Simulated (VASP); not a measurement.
# InTe (Pm-3m) in VASP: further runs

One crystal, InTe, is run at these levels: PBE, LDA; tasks: single point.

Everything below comes from runs of VASP 6.6.1. Logs are shortened: lines on timing, memory, paths and dates and some standing lists are left out, and cuts for length are marked.

**1. Starting point**

It takes space group Pm-3m (No. 221, cubic). Conventional cell: a = 3.882 Å, b = 3.882 Å, c = 3.882 Å, α = 90.00°, β = 90.00°, γ = 90.00°. Around Te (site symmetry m-3m) lie 8 In at 3.36 Å. In (site symmetry m-3m) is surrounded by 8 Te at 3.36 Å.

The cell comes from a database or a generator and needn't be the stable form of this composition.

**2. Single point, PBE, spin-orbit coupling, no magnetisation**

INCAR

```
SYSTEM = InTe
  PREC = Accurate
  ENCUT = 650
  EDIFF = 1E-7
  ISMEAR = 0
  SIGMA = 0.02
  LREAL = .False.
  LASPH = .True.
  NELM = 100
  ALGO = Normal
  ISIF = 2
  LWAVE = .False.
  LCHARG = .False.
  LNONCOLLINEAR = .True.
  MAGMOM = 0 0 0 0 0 0
  LORBIT = 11
  LSORBIT = .True.
  GGA_COMPAT = .False.
  GGA = PE
  NBANDS = 35
```

KPOINTS

```
Automatic mesh
0
Gamma
  6 6 6
  0 0 0
```

POSCAR

```
InTe
1.0
    3.8823560000      0.0000000000      0.0000000000
    0.0000000000      3.8823560000      0.0000000000
    0.0000000000      0.0000000000      3.8823560000
Te In
1 1
Direct
    0.5000000000      0.5000000000      0.5000000000
    0.0000000000      0.0000000000      0.0000000000
```

Potentials or basis: VASP PAW PBE potentials, release 64 (Te, In_d).

Command:

```console
$ cat potpaw_PBE.64/Te/POTCAR potpaw_PBE.64/In_d/POTCAR > POTCAR
$ mpirun -np 1 vasp_ncl > vasp.out
```

OUTCAR:

```text
SYSTEM = InTe
   PREC = Accurate
   ENCUT = 650
   EDIFF = 1E-7
   ISMEAR = 0
   LREAL = .False.
   LASPH = .True.
   NELM = 100
   ISIF = 2
   LNONCOLLINEAR = .True.
   LORBIT = 11
   LSORBIT = .True.
   GGA = PE

 Found     20 irreducible k-points:

 Following reciprocal coordinates:
            Coordinates               Weight
  0.000000  0.000000  0.000000      1.000000
  0.166667  0.000000  0.000000      6.000000
  0.333333  0.000000  0.000000      6.000000
  0.500000  0.000000  0.000000      3.000000
  0.166667  0.166667  0.000000     12.000000
  0.333333  0.166667  0.000000     24.000000
   k-points           NKPTS =     20   k-points in BZ     NKDIM =     20   number of bands    NBANDS=     35
   number of dos      NEDOS =    301   number of ions     NIONS =      2
   total plane-waves  NPLWV =  32768
   dimension x,y,z NGX =    32 NGY =   32 NGZ =   32
   dimension x,y,z NGXF=    64 NGYF=   64 NGZF=   64
   ions per type =               1   1
   NGX,Y,Z   is equivalent  to a cutoff of  13.70, 13.70, 13.70 a.u.
   NGXF,Y,Z  is equivalent  to a cutoff of  27.41, 27.41, 27.41 a.u.
 SYSTEM =  InTe
   PREC   = accura    normal or accurate (medium, high low for compatibility)
   ISTART =      0    job   : 0-new  1-cont  2-samecut
   ICHARG =      2    charge: 1-file 2-atom 10-const
   ISPIN  =      1    spin polarized calculation?
   LNONCOLLINEAR =      T non collinear calculations
   LSORBIT =      T    spin-orbit coupling
   LASPH  =      T    aspherical Exc in radial PAW
   ENCUT  =  650.0 eV  47.77 Ry    6.91 a.u.   8.07  8.07  8.07*2*pi/ulx,y,z
   NELM   =    100;   NELMIN=  2; NELMDL= -5     # of ELM steps
   EDIFF  = 0.1E-06   stopping-criterion for ELM
   LREAL  =      F    real-space projection
   EDIFFG = 0.1E-05   stopping-criterion for IOM
   NSW    =      0    number of steps for IOM
   IBRION =     -1    ionic relax: 0-MD 1-quasi-New 2-CG
   NFREE  =      0    steps in history (QN), initial steepest desc. (CG)
   ISIF   =      2    stress and relaxation
   ISYM   =      2    0-nonsym 1-usesym 2-fastsym
   POTIM  = 0.5000    time-step for ionic-motion
   TEBEG  =    0.0;   TEEND  =   0.0 temperature during run
   PSTRESS=    0.0 pullay stress
   NELECT =      19.0000    total number of electrons
   NUPDOWN=      -1.0000    fix difference up-down
   EMIN   =  10.00;   EMAX   =-10.00  energy-range for DOS
   EFERMI =   0.00;   METHOD = LEGACY
   ISMEAR =     0;   SIGMA  =   0.02  broadening in eV -4-tet -1-fermi 0-gaus
   EFERMI_NEDOS =   21; number of points for ismear=-14 and -15
   IALGO  =     38    algorithm
   IMIX   =      4    mixing-type and parameters
     AMIX     =   0.40;   BMIX     =  1.00
     AMIX_MAG =   1.60;   BMIX_MAG =  1.00
  volume/ion in A,a.u.               =      29.26       197.45
  Fermi-wavevector in a.u.,A,eV,Ry     =   1.125202  2.126324 17.226072  1.266081
  Thomas-Fermi vector in A             =   2.261878
   LORBIT       =     11    0 simple, 1 ext, 2 COOP (PROOUT), +10 PAW based schemes
[... 254 lines left out ...]
  energy-cutoff  :      650.00
  volume of cell :       58.52
      direct lattice vectors                 reciprocal lattice vectors
     3.882356000  0.000000000  0.000000000     0.257575555  0.000000000  0.000000000
     0.000000000  3.882356000  0.000000000     0.000000000  0.257575555  0.000000000
     0.000000000  0.000000000  3.882356000     0.000000000  0.000000000  0.257575555

 POSITION                                       TOTAL-FORCE (eV/Angst)
 -----------------------------------------------------------------------------------
      1.94118      1.94118      1.94118         0.000000      0.000000      0.000000
      0.00000      0.00000      0.00000         0.000000      0.000000      0.000000
 -----------------------------------------------------------------------------------
    total drift:                                0.000000      0.000000      0.000000

  FREE ENERGIE OF THE ION-ELECTRON SYSTEM (eV)
  ---------------------------------------------------
  free  energy   TOTEN  =        -6.0505932770 eV

  energy  without entropy=       -6.0500211082  energy(sigma->0) =       -6.05030719

 Spin-Orbit-Coupling matrix elements

 Ion:    1  E_soc:     -0.2774500
 l=   1
     0.0000000    -0.0461671    -0.0461671
    -0.0461671     0.0000000    -0.0461671
    -0.0461671    -0.0461671     0.0000000
 l=   2
     0.0000000    -0.0000142     0.0000000    -0.0000142    -0.0000603
    -0.0000142     0.0000000    -0.0000453    -0.0000142    -0.0000151
     0.0000000    -0.0000453     0.0000000    -0.0000453     0.0000000
    -0.0000142    -0.0000142    -0.0000453     0.0000000    -0.0000151
    -0.0000603    -0.0000151     0.0000000    -0.0000151     0.0000000
 l=   3
     0.0000000     0.0000000     0.0000000     0.0000000     0.0000000     0.0000000     0.0000000
     0.0000000     0.0000000     0.0000000     0.0000000     0.0000000     0.0000000     0.0000000
     0.0000000     0.0000000     0.0000000     0.0000000     0.0000000     0.0000000     0.0000000
     0.0000000     0.0000000     0.0000000     0.0000000     0.0000000     0.0000000     0.0000000
     0.0000000     0.0000000     0.0000000     0.0000000     0.0000000     0.0000000     0.0000000
     0.0000000     0.0000000     0.0000000     0.0000000     0.0000000     0.0000000     0.0000000
     0.0000000     0.0000000     0.0000000     0.0000000     0.0000000     0.0000000     0.0000000

 Ion:    2  E_soc:     -0.0582911
 l=   1
     0.0000000    -0.0033528    -0.0033528
    -0.0033528     0.0000000    -0.0033528
    -0.0033528    -0.0033528     0.0000000
 l=   2
     0.0000000    -0.0013072     0.0000000    -0.0013072    -0.0050551
    -0.0013072     0.0000000    -0.0037913    -0.0013072    -0.0012638
     0.0000000    -0.0037913     0.0000000    -0.0037913     0.0000000
    -0.0013072    -0.0013072    -0.0037913     0.0000000    -0.0012638
    -0.0050551    -0.0012638     0.0000000    -0.0012638     0.0000000
 l=   3
     0.0000000     0.0000000     0.0000000     0.0000000     0.0000000     0.0000000     0.0000000
     0.0000000     0.0000000     0.0000000     0.0000000     0.0000000     0.0000000     0.0000000
     0.0000000     0.0000000     0.0000000     0.0000000     0.0000000     0.0000000     0.0000000
     0.0000000     0.0000000     0.0000000     0.0000000     0.0000000     0.0000000     0.0000000
     0.0000000     0.0000000     0.0000000     0.0000000     0.0000000     0.0000000     0.0000000
     0.0000000     0.0000000     0.0000000     0.0000000     0.0000000     0.0000000     0.0000000
     0.0000000     0.0000000     0.0000000     0.0000000     0.0000000     0.0000000     0.0000000

 total charge

# of ion       s       p       d       tot
------------------------------------------
    1        1.405   1.885   0.027   3.317
    2        1.031   0.340   9.862  11.232
--------------------------------------------------
tot          2.436   2.225   9.888  14.550

 magnetization (x)

# of ion       s       p       d       tot
------------------------------------------
    1        0.000   0.000  -0.000   0.000
    2       -0.000  -0.000  -0.000  -0.000
--------------------------------------------------
tot         -0.000   0.000  -0.000  -0.000

 magnetization (y)

# of ion       s       p       d       tot
------------------------------------------
    1       -0.000  -0.000   0.000  -0.000
    2        0.000   0.000   0.000   0.000
--------------------------------------------------
tot          0.000  -0.000   0.000   0.000

 magnetization (z)

# of ion       s       p       d       tot
------------------------------------------
    1        0.000   0.000   0.000   0.000
    2       -0.000   0.000   0.000  -0.000
--------------------------------------------------
tot         -0.000   0.000   0.000  -0.000
```

OSZICAR:

```text
N       E                     dE             d eps       ncg     rms          rms(c)
DAV:   1     0.177749384968E+03    0.17775E+03   -0.91111E+03  1400   0.138E+03
DAV:   2     0.159934261011E+02   -0.16176E+03   -0.15328E+03  1400   0.366E+02
DAV:   3    -0.495064266955E+01   -0.20944E+02   -0.20233E+02  1666   0.123E+02
DAV:   4    -0.606668646945E+01   -0.11160E+01   -0.11097E+01  1671   0.269E+01
DAV:   5    -0.612738676764E+01   -0.60700E-01   -0.60687E-01  2141   0.629E+00    0.493E+00
DAV:   6    -0.605394380699E+01    0.73443E-01   -0.11037E-01  1957   0.433E+00    0.304E+00
DAV:   7    -0.605100450323E+01    0.29393E-02   -0.35196E-02  2109   0.123E+00    0.158E+00
DAV:   8    -0.605085139047E+01    0.15311E-03   -0.20955E-03  1765   0.352E-01    0.489E-01
DAV:   9    -0.605057168801E+01    0.27970E-03   -0.14214E-03  1965   0.397E-01    0.952E-02
DAV:  10    -0.605059017484E+01   -0.18487E-04   -0.18818E-04  1856   0.129E-01    0.406E-02
DAV:  11    -0.605059240814E+01   -0.22333E-05   -0.12110E-05  1973   0.240E-02    0.197E-02
DAV:  12    -0.605059312917E+01   -0.72104E-06   -0.12118E-06  1711   0.757E-03    0.452E-03
DAV:  13    -0.605059327099E+01   -0.14182E-06   -0.46115E-08  1280   0.183E-03    0.122E-03
DAV:  14    -0.605059327704E+01   -0.60522E-08   -0.14902E-08   958   0.125E-03
   1 F= -.60505933E+01 E0= -.60503072E+01  d E =-.572169E-03  mag=     0.0000    -0.0000    -0.0000
```

stdout:

```text
POSCAR found type information on POSCAR TeIn
 POSCAR found :  2 types and       2 ions
 scaLAPACK will be used
 LDA part: xc-table for (Slater+PW92), standard interpolation
 POSCAR, INCAR and KPOINTS ok, starting setup
 FFT: planning ... GRIDC
 FFT: planning ... GRID_SOFT
 FFT: planning ... GRID
 WAVECAR not read
 entering main loop
```

It took 43 s on 1 thread of Intel Xeon 6975P-C (Granite Rapids), shared host; peak memory 0.35 GiB.

These settings aren't checked as converged: the numbers below hold their error.

What came out:

```yaml
Free_energy: -6.0506 eV
Pressure: 0.0 GPa
Valence_electrons_inside_the_program's_atomic_spheres: Te 3.32; In 11.23
```

[end of part 1 of 2]
